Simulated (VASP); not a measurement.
# CdAg (R-3m) in VASP: notebook

The runs below take CdAg through single point, with r2SCAN.

All numbers are computed with VASP 6.6.1; they aren't measurements. Logs are shortened: lines on timing, memory, paths and dates and some standing lists are left out, and cuts for length are marked.

### 1 The cell of the first run

Symmetry: R-3m, No. 166, trigonal system. Conventional cell: a = 3.021 Å, b = 3.021 Å, c = 14.290 Å, α = 90.00°, β = 90.00°, γ = 120.00°. Cd (site symmetry -3m) has 6 Ag at 2.95 Å and 6 Cd at 3.02 Å within 3.9 Å. Within 3.9 Å of Ag (site symmetry -3m) lie 6 Cd at 2.95 Å and 6 Ag at 3.02 Å.

### 2 Single point, r2SCAN

File POSCAR:

```
CdAg
1.0
    1.5105579271      0.8721210259      4.7633915647
   -1.5105579271      0.8721210259      4.7633915647
    0.0000000000     -1.7442420517      4.7633915647
Cd Ag
1 1
Direct
    0.5000000000      0.5000000000      0.5000000000
    0.0000000000      0.0000000000      0.0000000000
```

File INCAR.step1:

```
SYSTEM = CdAg
  ALGO = Normal
  EDIFF = 1E-4
  ENCUT = 520
  GGA = PE
  ISMEAR = 0
  LASPH = .True.
  LCHARG = .False.
  LREAL = .False.
  LWAVE = .True.
  NBANDS = 18
  NELM = 100
  PREC = Accurate
  SIGMA = 0.1
```

File INCAR.step2:

```
SYSTEM = CdAg
  ALGO = Normal
  EDIFF = 1E-6
  ENCUT = 520
  ISIF = 2
  ISMEAR = 0
  ISTART = 1
  LASPH = .True.
  LCHARG = .False.
  LMIXTAU = .True.
  LREAL = .False.
  LWAVE = .False.
  METAGGA = R2SCAN
  NBANDS = 18
  NELM = 100
  PREC = Accurate
  SIGMA = 0.1
```

File KPOINTS:

```
k-points
0
Gamma
  18 18 18
  0 0 0
```

Potentials or basis: VASP PAW PBE potentials, release 64 (Cd, Ag).

Run with:

```
$ cat potpaw_PBE.64/Cd/POTCAR potpaw_PBE.64/Ag/POTCAR > POTCAR
$ cp INCAR.step1 INCAR
$ mpirun -np 1 vasp_std > vasp.out
$ cp INCAR.step2 INCAR
$ mpirun -np 1 vasp_std > vasp.out
```

OUTCAR:

```text
SYSTEM = CdAg
   EDIFF = 1E-6
   ENCUT = 520
   ISIF = 2
   ISMEAR = 0
   ISTART = 1
   LASPH = .True.
   LREAL = .False.
   METAGGA = R2SCAN
   NELM = 100
   PREC = Accurate

 ion  position               nearest neighbor table
   1  0.500  0.500  0.500-   2 2.95   2 2.95   2 2.95   2 2.95   2 2.95   2 2.95
   2  0.000  0.000  0.000-   1 2.95   1 2.95   1 2.95   1 2.95   1 2.95   1 2.95

  LATTYP: Found a trigonal (rhomboedric) cell.
 ALAT       =     5.0726994326
 COS(alpha) =     0.8226519148

  Lattice vectors:

 A1 = (   1.5105579271,   0.8721210259,   4.7633915647)
 A2 = (  -1.5105579271,   0.8721210259,   4.7633915647)
 A3 = (   0.0000000000,  -1.7442420517,   4.7633915647)

Analysis of symmetry for initial positions (statically):
=====================================================================
 Subroutine PRICEL returns:
 Original cell was already a primitive cell.

 Routine SETGRP: Setting up the symmetry group for a
 trigonal (rhombohedral) supercell.

 Subroutine GETGRP returns: Found 12 space group operations
 (whereof 12 operations were pure point group operations)
 out of a pool of 12 trial point group operations.

The static configuration has the point symmetry D_3d.

Analysis of symmetry for dynamics (positions and initial velocities):
=====================================================================
 Subroutine PRICEL returns:
 Original cell was already a primitive cell.

 Routine SETGRP: Setting up the symmetry group for a
 trigonal (rhombohedral) supercell.

 Subroutine GETGRP returns: Found 12 space group operations
 (whereof 12 operations were pure point group operations)
 out of a pool of 12 trial point group operations.

The dynamic configuration has the point symmetry D_3d.

 Subroutine INISYM returns: Found 12 space group operations
 (whereof 12 operations are pure point group operations),
 and found     1 'primitive' translations

----------------------------------------------------------------------------------------

                                     Primitive cell

  volume of cell :      37.6514

  direct lattice vectors                    reciprocal lattice vectors
     1.510557927  0.872121026  4.763391565     0.331003526  0.191104975  0.069978151
    -1.510557927  0.872121026  4.763391565    -0.331003526  0.191104975  0.069978151
     0.000000000 -1.744242052  4.763391565     0.000000000 -0.382209950  0.069978151

  length of vectors
     5.072699433  5.072699433  5.072699433     0.388563234  0.388563234  0.388563234

  position of ions in fractional coordinates (direct lattice)
     0.500000000  0.500000000  0.500000000
     0.000000000  0.000000000  0.000000000

  ion indices of the primitive-cell ions
   primitive index   ion index
                 1           1
                 2           2

----------------------------------------------------------------------------------------

 KPOINTS: k-points

Automatic generation of k-mesh.
 Grid dimensions read from file:
 generate k-points for:   18   18   18

 Generating k-lattice:

  Cartesian coordinates                     Fractional coordinates (reciprocal lattice)
     0.018389085  0.010616943  0.003887675     0.055555556 -0.000000000  0.000000000
    -0.018389085  0.010616943  0.003887675    -0.000000000  0.055555556  0.000000000
     0.000000000 -0.021233886  0.003887675     0.000000000  0.000000000  0.055555556

  Length of vectors
     0.021586846  0.021586846  0.021586846

  Shift w.r.t. Gamma in fractional coordinates (k-lattice)
     0.000000000  0.000000000  0.000000000

 Subroutine IBZKPT returns following result:
 ===========================================

 Found    580 irreducible k-points:

 Following reciprocal coordinates:
            Coordinates               Weight
  0.000000  0.000000  0.000000      1.000000
  0.055556 -0.000000  0.000000      6.000000
  0.111111 -0.000000  0.000000      6.000000
  0.166667  0.000000  0.000000      6.000000
  0.222222 -0.000000  0.000000      6.000000
  0.277778  0.000000  0.000000      6.000000
[... 16 lines left out ...]
 -0.277778  0.055556  0.000000     12.000000
 -0.222222  0.055556 -0.000000     12.000000
 [... further k-points ...]
   k-points           NKPTS =    580   k-points in BZ     NKDIM =    580   number of bands    NBANDS=     18
   number of dos      NEDOS =    301   number of ions     NIONS =      2
   total plane-waves  NPLWV =  64000
   dimension x,y,z NGX =    40 NGY =   40 NGZ =   40
   dimension x,y,z NGXF=    80 NGYF=   80 NGZF=   80
   ions per type =               1   1
   NGX,Y,Z   is equivalent  to a cutoff of  13.11, 13.11, 13.11 a.u.
   NGXF,Y,Z  is equivalent  to a cutoff of  26.22, 26.22, 26.22 a.u.
 SYSTEM =  CdAg
   PREC   = accura    normal or accurate (medium, high low for compatibility)
   ISTART =      1    job   : 0-new  1-cont  2-samecut
   ICHARG =      0    charge: 1-file 2-atom 10-const
   ISPIN  =      1    spin polarized calculation?
   LNONCOLLINEAR =      F non collinear calculations
   LSORBIT =      F    spin-orbit coupling
   LASPH  =      T    aspherical Exc in radial PAW
   ENCUT  =  520.0 eV  38.22 Ry    6.18 a.u.   9.43  9.43  9.43*2*pi/ulx,y,z
   NELM   =    100;   NELMIN=  2; NELMDL=  0     # of ELM steps
   EDIFF  = 0.1E-05   stopping-criterion for ELM
   LREAL  =      F    real-space projection
   EDIFFG = 0.1E-04   stopping-criterion for IOM
   NSW    =      0    number of steps for IOM
   IBRION =     -1    ionic relax: 0-MD 1-quasi-New 2-CG
   NFREE  =      0    steps in history (QN), initial steepest desc. (CG)
   ISIF   =      2    stress and relaxation
   ISYM   =      2    0-nonsym 1-usesym 2-fastsym
   POTIM  = 0.5000    time-step for ionic-motion
   TEBEG  =    0.0;   TEEND  =   0.0 temperature during run
   PSTRESS=    0.0 pullay stress
   NELECT =      23.0000    total number of electrons
   NUPDOWN=      -1.0000    fix difference up-down
   EMIN   =  10.00;   EMAX   =-10.00  energy-range for DOS
   EFERMI =   0.00;   METHOD = LEGACY
   ISMEAR =     0;   SIGMA  =   0.10  broadening in eV -4-tet -1-fermi 0-gaus
   EFERMI_NEDOS =   21; number of points for ismear=-14 and -15
   IALGO  =     38    algorithm
   IMIX   =      4    mixing-type and parameters
     AMIX     =   0.40;   BMIX     =  1.00
     AMIX_MAG =   1.60;   BMIX_MAG =  1.00
  volume/ion in A,a.u.               =      18.83       127.04
  Fermi-wavevector in a.u.,A,eV,Ry     =   1.389068  2.624958 26.252581  1.929510
  Thomas-Fermi vector in A             =   2.513134
   LORBIT       =      0    0 simple, 1 ext, 2 COOP (PROOUT), +10 PAW based schemes
   METAGGA = R2SCAN    functional components
   LHFCALC =     F    Hartree Fock is set to
   AEXX    =    0.0000 exact exchange contribution
   IVDW    =     0    specifies the selected vdW correction
   LEPSILON=     F    determine dielectric tensor
   LRPA    =     F    only Hartree local field effects (RPA)
 non-spin polarized calculation
 Gauss-broadening in eV      SIGMA  =   0.10
  energy-cutoff  :      520.00
  volume of cell :       37.65
 maximum number of plane-waves:      1034
 NGX is ok and might be reduce to    40
   NGX = 19   NGY = 19   NGZ = 19

 number of electron      22.9999999 magnetization

 Free energy of the ion-electron system (eV)
  ---------------------------------------------------
  ext. energy  EPLUGINS =         0.00000000
  ---------------------------------------------------
  free energy    TOTEN  =       -41.52659609 eV

  energy without entropy =      -41.52411165  energy(sigma->0) =      -41.52535387

 E-fermi :   5.6464     XC(G=0): -12.5298

 val. band max:        5.6445971521   @ k =  -0.3333   0.2778   0.1667
 cond. band min:       5.6475240713   @ k =  -0.1111   0.5000   0.1111
 fundamental gap:      0.0029269192
 Fermi energy:         5.6463716263

 k-point     1 :       0.0000    0.0000    0.0000
  band No.  band energies     occupation
      1      -4.5172      2.00000
      2      -4.0398      2.00000
      3      -4.0398      2.00000
      4      -3.4741      2.00000
      5      -3.4741      2.00000
      6      -3.3586      2.00000
[... 10 lines left out ...]
     17      21.1424      0.00000
     18      23.7292      0.00000

 k-point     2 :       0.0556   -0.0000    0.0000
  band No.  band energies     occupation
      1      -4.4852      2.00000
      2      -4.0519      2.00000
      3      -4.0127      2.00000
      4      -3.5007      2.00000
      5      -3.4773      2.00000
      6      -3.2870      2.00000
[... 10 lines left out ...]
     17      21.0385      0.00000
     18      23.0496      0.00000

 k-point     3 :       0.1111   -0.0000    0.0000
  band No.  band energies     occupation
      1      -4.4060      2.00000
      2      -4.0804      2.00000
      3      -3.9341      2.00000
      4      -3.5761      2.00000
      5      -3.4864      2.00000
      6      -3.0657      2.00000
[... 10 lines left out ...]
     17      20.5004      0.00000
     18      21.9457      0.00000

 k-point     4 :       0.1667    0.0000    0.0000
  band No.  band energies     occupation
      1      -4.3425      2.00000
      2      -4.0814      2.00000
      3      -3.8114      2.00000
      4      -3.6874      2.00000
      5      -3.5002      2.00000
      6      -2.6866      2.00000
[... 375 lines left out ...]
      4      -3.5893      2.00000
      5      -3.2671      2.00000
      6      -0.6087      2.00000
[... 10 lines left out ...]
     17      17.7523      0.00000
     18      19.6646      0.00000

 k-point    23 :      -0.2778    0.0556    0.0000
  band No.  band energies     occupation
      1      -4.4666      2.00000
      2      -4.0086      2.00000
      3      -3.8229      2.00000
      4      -3.5741      2.00000
      5      -3.4082      2.00000
      6      -1.1398      2.00000
[... 10 lines left out ...]
     17      18.3780      0.00000
     18      20.5289      0.00000

 k-point    24 :      -0.2222    0.0556   -0.0000
  band No.  band energies     occupation
      1      -4.3799      2.00000
      2      -3.9582      2.00000
      3      -3.8870      2.00000
      4      -3.5936      2.00000
      5      -3.5250      2.00000
      6      -1.8002      2.00000
[... 10 lines left out ...]
     17      19.0921      0.00000
     18      20.8176      0.00000

 [... further k-points ...]

------------------------ aborting loop because EDIFF is reached ----------------------------------------

  FORCE on cell =-STRESS in cart. coord.  units (eV):
  Direction    XX          YY          ZZ          XY          YZ          ZX
  --------------------------------------------------------------------------------------
  -------------------------------------------------------------------------------------
  Total        0.0940784      0.0940784      0.1085276     -0.0000000      0.0000000      0.0000000
  in kB        4.0033076      4.0033076      4.6181632     -0.0000000      0.0000000      0.0000000
  external PRESSURE =       4.2082595 kB  Pullay stress =       0.0000000 kB

 VOLUME and BASIS-vectors are now :
 -----------------------------------------------------------------------------
  energy-cutoff  :      520.00
  volume of cell :       37.65
      direct lattice vectors                 reciprocal lattice vectors
     1.510557927  0.872121026  4.763391565     0.331003526  0.191104975  0.069978151
    -1.510557927  0.872121026  4.763391565    -0.331003526  0.191104975  0.069978151
     0.000000000 -1.744242052  4.763391565     0.000000000 -0.382209950  0.069978151

 POSITION                                       TOTAL-FORCE (eV/Angst)
 -----------------------------------------------------------------------------------
      0.00000      0.00000      7.14509         0.000000      0.000000      0.000000
      0.00000      0.00000      0.00000         0.000000     -0.000000     -0.000000
 -----------------------------------------------------------------------------------
    total drift:                               -0.000000      0.000000     -0.000000

  FREE ENERGIE OF THE ION-ELECTRON SYSTEM (eV)
  ---------------------------------------------------
  free  energy   TOTEN  =       -41.5265960924 eV

  energy  without entropy=      -41.5241116545  energy(sigma->0) =      -41.52535387
```

It took 29 min on 1 thread of AMD EPYC 9R45 (Zen 5), shared host; peak memory 0.56 GiB.

What came out:

* Free energy: -41.5266 eV
* Pressure: 0.4 GPa
* Band gap on the k mesh: zero (an odd number of electrons rules out a gap without spin polarisation)

Levels at points of the mesh, in eV from the Fermi level:
```tsv
k point	band 9	band 10	band 11	band 12	band 13	band 14	band 15	band 16
(0.00, 0.00, 0.00)	-5.06	-4.34	-4.34	-1.50	1.57	14.36	15.22	15.22
(0.50, 0.00, 0.00)	-4.72	-3.76	-1.63	-0.80	3.93	4.46	9.02	9.61
(0.50, 0.50, 0.00)	-4.44	-3.75	-2.01	0.29	0.75	4.29	8.53	9.55
(0.50, 0.50, 0.50)	-5.12	-5.12	-4.44	-4.44	9.48	9.97	15.58	15.68
```

Caveat: the PAW data sets were made with another functional, which shifts forces and pressure a little.

### 3 Single point, r2SCAN

This run uses another cell than the first one, of 18.91 Å³/atom.

File POSCAR:

```
CdAg
1.0
    1.5107047226      0.8722057783      4.7833891744
   -1.5107047226      0.8722057783      4.7833891744
    0.0000000000     -1.7444115566      4.7833891744
Cd Ag
1 1
Direct
    0.5000000000      0.5000000000      0.5000000000
    0.0000000000      0.0000000000      0.0000000000
```

File INCAR.step1:

```
SYSTEM = CdAg
ALGO = Normal ; EDIFF = 1E-4
ENCUT = 520 ; GGA = PE
ISMEAR = 0 ; LASPH = .True.
LCHARG = .False. ; LREAL = .False.
LWAVE = .True. ; NBANDS = 18
NELM = 100 ; PREC = Accurate
SIGMA = 0.1
```

File INCAR.step2:

```
SYSTEM = CdAg
ALGO = Normal ; EDIFF = 1E-6
ENCUT = 520 ; ISIF = 2
ISMEAR = 0 ; ISTART = 1
LASPH = .True. ; LCHARG = .False.
LMIXTAU = .True. ; LREAL = .False.
LWAVE = .False. ; METAGGA = R2SCAN
NBANDS = 18 ; NELM = 100
PREC = Accurate ; SIGMA = 0.1
```

File KPOINTS:

```
k-points
0
Gamma
  9 9 9
  0 0 0
```

Potentials or basis: VASP PAW PBE potentials, release 64 (Cd, Ag).

Run with:

```
$ cat potpaw_PBE.64/Cd/POTCAR potpaw_PBE.64/Ag/POTCAR > POTCAR
$ cp INCAR.step1 INCAR
$ mpirun -np 1 vasp_std > vasp.out
$ cp INCAR.step2 INCAR
$ mpirun -np 1 vasp_std > vasp.out
```

Run time: 4.7 min. Hardware: 1 thread of AMD EPYC 9R45 (Zen 5), shared host; peak memory 0.26 GiB.

Results (log left out):

- Free energy: -41.5567 eV
- Pressure: 0.0 GPa
- Band gap on the k mesh: zero (an odd number of electrons rules out a gap without spin polarisation)

Stress tensor (GPa, compression positive):
```
-0.16  0.00  0.00
 0.00 -0.16  0.00
 0.00  0.00  0.26
```

Levels at points of the mesh, in eV from the Fermi level:
```csv
k point,band 9,band 10,band 11,band 12,band 13,band 14,band 15,band 16
"(0.00, 0.00, 0.00)",-5.15,-4.43,-4.43,-1.60,1.40,14.30,15.15,15.15
```

Caveat: the PAW data sets were made with another functional, which shifts forces and pressure a little.
